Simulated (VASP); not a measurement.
# Li2S (Fm-3m) in VASP: relaxation of cell and atoms with PBE

Aim: the relaxation of cell and atoms of Li2S with PBE.

All numbers are computed with VASP 6.6.1; they aren't measurements. Logs are shortened: lines on timing, memory, paths and dates and some standing lists are left out, and cuts for length are marked.

### 1 The cell of the first run

It takes space group Fm-3m (No. 225, cubic). The conventional cell has a = 5.706 Å, b = 5.706 Å, c = 5.706 Å, α = 90.00°, β = 90.00°, γ = 90.00°. Within 3.3 Å of Li (site symmetry -43m) lie 4 S at 2.47 Å and 6 Li at 2.85 Å. S (site symmetry m-3m) has 8 Li at 2.47 Å within 3.3 Å.

### 2 Relaxation of cell and atoms, PBE

Input file INCAR:

```
ALGO = Normal ; EDIFF = 1E-7
EDIFFG = -0.001 ; ENCUT = 750
GGA = PE ; GGA_COMPAT = F
IBRION = 2 ; ISIF = 3
ISMEAR = 0 ; LASPH = T
LCHARG = F ; LREAL = F
LWAVE = F ; NELM = 120
NELMIN = 4 ; NSW = 80
PREC = Accurate ; SIGMA = 0.01
```

Input file KPOINTS:

```
k-points
0
Gamma
  8 8 8
```

Input file POSCAR:

```
Li2S
1.0
   -2.8528528087      0.0000000000      2.8528528087
    0.0000000000      2.8528528087      2.8528528087
   -2.8528528087      2.8528528087      0.0000000000
Li S
2 1
Direct
    0.7500000000      0.7500000000      0.7500000000
    0.2500000000      0.2500000000      0.2500000000
    0.0000000000      0.0000000000      0.0000000000
```

Potentials or basis: VASP PAW PBE potentials, release 64 (Li_sv, S).

On the command line:

```console
$ cat potpaw_PBE.64/Li_sv/POTCAR potpaw_PBE.64/S/POTCAR > POTCAR
$ mpirun -np 1 vasp_std > vasp.out
```

OUTCAR:

```text
EDIFF = 1E-7
   EDIFFG = -0.001
   ENCUT = 750
   GGA = PE
   IBRION = 2
   ISIF = 3
   ISMEAR = 0
   LASPH = T
   LREAL = F
   NELM = 120
   NELMIN = 4
   NSW = 80
   PREC = Accurate

 ion  position               nearest neighbor table
   1  0.750  0.750  0.750-   3 2.47   3 2.47   3 2.47   3 2.47
   2  0.250  0.250  0.250-   3 2.47   3 2.47   3 2.47   3 2.47
   3  0.000  0.000  0.000-   1 2.47   1 2.47   1 2.47   1 2.47   2 2.47   2 2.47   2 2.47   2 2.47

  LATTYP: Found a face centered cubic cell.
 ALAT       =     5.7057056174

  Lattice vectors:

 A1 = (  -2.8528528087,   0.0000000000,   2.8528528087)
 A2 = (   0.0000000000,   2.8528528087,   2.8528528087)
 A3 = (  -2.8528528087,   2.8528528087,   0.0000000000)

Analysis of symmetry for initial positions (statically):
=====================================================================
 Subroutine PRICEL returns:
 Original cell was already a primitive cell.

 Routine SETGRP: Setting up the symmetry group for a
 face centered cubic supercell.

 Subroutine GETGRP returns: Found 48 space group operations
 (whereof 48 operations were pure point group operations)
 out of a pool of 48 trial point group operations.

The static configuration has the point symmetry O_h .

Analysis of symmetry for dynamics (positions and initial velocities):
=====================================================================
 Subroutine PRICEL returns:
 Original cell was already a primitive cell.

 Routine SETGRP: Setting up the symmetry group for a
 face centered cubic supercell.

 Subroutine GETGRP returns: Found 48 space group operations
 (whereof 48 operations were pure point group operations)
 out of a pool of 48 trial point group operations.

The dynamic configuration has the point symmetry O_h .

 Subroutine INISYM returns: Found 48 space group operations
 (whereof 48 operations are pure point group operations),
 and found     1 'primitive' translations

----------------------------------------------------------------------------------------

                                     Primitive cell

  volume of cell :      46.4374

  direct lattice vectors                    reciprocal lattice vectors
    -2.852852809  0.000000000  2.852852809    -0.175263161 -0.175263161  0.175263161
     0.000000000  2.852852809  2.852852809     0.175263161  0.175263161  0.175263161
    -2.852852809  2.852852809  0.000000000    -0.175263161  0.175263161 -0.175263161

  length of vectors
     4.034543134  4.034543134  4.034543134     0.303564699  0.303564699  0.303564699

  position of ions in fractional coordinates (direct lattice)
     0.750000000  0.750000000  0.750000000
     0.250000000  0.250000000  0.250000000
     0.000000000  0.000000000  0.000000000

  ion indices of the primitive-cell ions
   primitive index   ion index
                 1           1
                 2           2
                 3           3

----------------------------------------------------------------------------------------

 KPOINTS: k-points

Automatic generation of k-mesh.
 Grid dimensions read from file:
 generate k-points for:    8    8    8

 Generating k-lattice:

  Cartesian coordinates                     Fractional coordinates (reciprocal lattice)
    -0.021907895 -0.021907895  0.021907895     0.125000000  0.000000000  0.000000000
     0.021907895  0.021907895  0.021907895     0.000000000  0.125000000  0.000000000
    -0.021907895  0.021907895 -0.021907895     0.000000000  0.000000000  0.125000000

  Length of vectors
     0.037945587  0.037945587  0.037945587

  Shift w.r.t. Gamma in fractional coordinates (k-lattice)
     0.000000000  0.000000000  0.000000000

 Subroutine IBZKPT returns following result:
 ===========================================

 Found     29 irreducible k-points:

 Following reciprocal coordinates:
            Coordinates               Weight
  0.000000  0.000000  0.000000      1.000000
  0.125000  0.000000  0.000000      8.000000
  0.250000  0.000000  0.000000      8.000000
  0.375000  0.000000  0.000000      8.000000
  0.500000  0.000000  0.000000      4.000000
  0.125000  0.125000  0.000000      6.000000
[... 16 lines left out ...]
  0.500000  0.250000  0.125000     48.000000
 -0.375000  0.250000  0.125000     24.000000
 [... further k-points ...]
   k-points           NKPTS =     29   k-points in BZ     NKDIM =     29   number of bands    NBANDS=     10
   number of dos      NEDOS =    301   number of ions     NIONS =      3
   total plane-waves  NPLWV =  46656
   dimension x,y,z NGX =    36 NGY =   36 NGZ =   36
   dimension x,y,z NGXF=    72 NGYF=   72 NGZF=   72
   ions per type =               2   1
   NGX,Y,Z   is equivalent  to a cutoff of  14.83, 14.83, 14.83 a.u.
   NGXF,Y,Z  is equivalent  to a cutoff of  29.67, 29.67, 29.67 a.u.
 SYSTEM =  unknown system
   PREC   = accura    normal or accurate (medium, high low for compatibility)
   ISTART =      0    job   : 0-new  1-cont  2-samecut
   ICHARG =      2    charge: 1-file 2-atom 10-const
   ISPIN  =      1    spin polarized calculation?
   LNONCOLLINEAR =      F non collinear calculations
   LSORBIT =      F    spin-orbit coupling
   LASPH  =      T    aspherical Exc in radial PAW
   ENCUT  =  750.0 eV  55.12 Ry    7.42 a.u.   9.01  9.01  9.01*2*pi/ulx,y,z
   NELM   =    120;   NELMIN=  4; NELMDL= -5     # of ELM steps
   EDIFF  = 0.1E-06   stopping-criterion for ELM
   LREAL  =      F    real-space projection
   EDIFFG = -.1E-02   stopping-criterion for IOM
   NSW    =     80    number of steps for IOM
   IBRION =      2    ionic relax: 0-MD 1-quasi-New 2-CG
   NFREE  =      1    steps in history (QN), initial steepest desc. (CG)
   ISIF   =      3    stress and relaxation
   ISYM   =      2    0-nonsym 1-usesym 2-fastsym
   POTIM  = 0.5000    time-step for ionic-motion
   TEBEG  =    0.0;   TEEND  =   0.0 temperature during run
   PSTRESS=    0.0 pullay stress
   NELECT =      12.0000    total number of electrons
   NUPDOWN=      -1.0000    fix difference up-down
   EMIN   =  10.00;   EMAX   =-10.00  energy-range for DOS
   EFERMI =   0.00;   METHOD = LEGACY
   ISMEAR =     0;   SIGMA  =   0.01  broadening in eV -4-tet -1-fermi 0-gaus
   EFERMI_NEDOS =   21; number of points for ismear=-14 and -15
   IALGO  =     38    algorithm
   IMIX   =      4    mixing-type and parameters
     AMIX     =   0.40;   BMIX     =  1.00
     AMIX_MAG =   1.60;   BMIX_MAG =  1.00
  volume/ion in A,a.u.               =      15.48       104.46
  Fermi-wavevector in a.u.,A,eV,Ry     =   1.042748  1.970507 14.793923  1.087323
  Thomas-Fermi vector in A             =   2.177426
   LORBIT       =      0    0 simple, 1 ext, 2 COOP (PROOUT), +10 PAW based schemes
   GGA     = PE    functional components
   LHFCALC =     F    Hartree Fock is set to
   AEXX    =    0.0000 exact exchange contribution
   IVDW    =     0    specifies the selected vdW correction
   LEPSILON=     F    determine dielectric tensor
   LRPA    =     F    only Hartree local field effects (RPA)
 conjugate gradient relaxation of ions
 non-spin polarized calculation
 Gauss-broadening in eV      SIGMA  =   0.01
  energy-cutoff  :      750.00
  volume of cell :       46.44
 maximum number of plane-waves:      2200
   NGX = 17   NGY = 17   NGZ = 17

--------------------------------------- Ionic step        1  -------------------------------------------

 number of electron      11.9999999 magnetization

 Free energy of the ion-electron system (eV)
  ---------------------------------------------------
  ext. energy  EPLUGINS =         0.00000000
  ---------------------------------------------------
  free energy    TOTEN  =       -11.99505576 eV

  energy without entropy =      -11.99505576  energy(sigma->0) =      -11.99505576

------------------------ aborting loop because EDIFF is reached ----------------------------------------

  FORCE on cell =-STRESS in cart. coord.  units (eV):
  Direction    XX          YY          ZZ          XY          YZ          ZX
  --------------------------------------------------------------------------------------
  -------------------------------------------------------------------------------------
  Total       -0.0363234     -0.0363234     -0.0363234      0.0000000      0.0000000      0.0000000
  in kB       -1.2532244     -1.2532244     -1.2532244      0.0000000      0.0000000      0.0000000
  external PRESSURE =      -1.2532244 kB  Pullay stress =       0.0000000 kB
[... 59 lines left out ...]
  energy  without entropy=      -11.9951018777  energy(sigma->0) =      -11.99510188

--------------------------------------- Ionic step        3  -------------------------------------------

 number of electron      11.9999998 magnetization

 Free energy of the ion-electron system (eV)
  ---------------------------------------------------
  ext. energy  EPLUGINS =         0.00000000
  ---------------------------------------------------
  free energy    TOTEN  =       -11.99511259 eV

  energy without entropy =      -11.99511259  energy(sigma->0) =      -11.99511259

 E-fermi :   1.5755     XC(G=0):  -8.5036

 val. band max:        1.4556939465   @ k =   0.0000   0.0000   0.0000
 cond. band min:       4.8465693270   @ k =   0.5000   0.5000   0.0000
 fundamental gap:      3.3908753805
 Fermi energy:         1.5755278801

 k-point     1 :       0.0000    0.0000    0.0000
  band No.  band energies     occupation
      1     -42.7168      2.00000
      2     -42.6745      2.00000
      3      -9.5661      2.00000
      4       1.4557      2.00000
      5       1.4557      2.00000
      6       1.4557      2.00000
      7       5.7197      0.00000
      8       7.6855      0.00000
      9       7.6855      0.00000
     10       7.6855      0.00000
[... 287 lines left out ...]
 k-point    24 :      -0.3750    0.2500    0.1250
  band No.  band energies     occupation
      1     -42.6948      2.00000
      2     -42.6947      2.00000
      3      -9.0666      2.00000
      4      -1.1168      2.00000
      5       0.2144      2.00000
      6       0.5541      2.00000
      7       7.3180      0.00000
      8       8.0963      0.00000
      9       9.8068      0.00000
     10      10.4459      0.00000

 [... further k-points ...]

------------------------ aborting loop because EDIFF is reached ----------------------------------------

  FORCE on cell =-STRESS in cart. coord.  units (eV):
  Direction    XX          YY          ZZ          XY          YZ          ZX
  --------------------------------------------------------------------------------------
  -------------------------------------------------------------------------------------
  Total       -0.0020089     -0.0020089     -0.0020089      0.0000000      0.0000000      0.0000000
  in kB       -0.0695137     -0.0695137     -0.0695137      0.0000000      0.0000000      0.0000000
  external PRESSURE =      -0.0695137 kB  Pullay stress =       0.0000000 kB
[... 18 lines left out ...]
  FREE ENERGIE OF THE ION-ELECTRON SYSTEM (eV)
  ---------------------------------------------------
  free  energy   TOTEN  =       -11.9951125893 eV

  energy  without entropy=      -11.9951125893  energy(sigma->0) =      -11.99511259

 reached required accuracy - stopping structural energy minimisation
```

It took 44 s on 1 thread of Intel Xeon 6975P-C (Granite Rapids), shared host; peak memory 0.21 GiB.

What came out:

- Free energy: -11.9951 eV
- Relaxed volume: 15.43 Å³/atom
- Relaxed cell: a = 4.031 Å, b = 4.031 Å, c = 4.031 Å, α = 60.00°, β = 60.00°, γ = 60.00°
- Space group after relaxing (to 0.1 Å): Fm-3m (No. 225)
- Energy gained by relaxing: 0.0 meV/atom
- Ionic steps: 3
- Pressure after relaxing: 0.0 GPa
- Band gap on the k mesh: 3.39 eV (least direct gap 4.26 eV)

Final structure:
```
Li S
1.0
    -2.85007    0.00000    2.85007
     0.00000    2.85007    2.85007
    -2.85007    2.85007    0.00000
Li S
2 1
Cartesian
  -4.2751 4.2751 4.2751
  -1.4250 1.4250 1.4250
  0.0000 0.0000 0.0000
```

Levels at points of the mesh, in eV from the valence-band top:
```
           k point  band 2  band 3  band 4  band 5  band 6  band 7  band 8  band 9  band 10
(0.00, 0.00, 0.00)  -44.13  -11.02    0.00    0.00    0.00    4.26    6.23    6.23     6.23
(0.50, 0.00, 0.00)  -44.15  -10.59   -2.87   -0.51   -0.51    6.10    6.58    6.58     8.41
(0.50, 0.50, 0.00)  -44.14  -10.46   -2.16   -1.42   -1.42    3.39    7.08   11.08    11.08
```

A k mesh can miss the band edges.
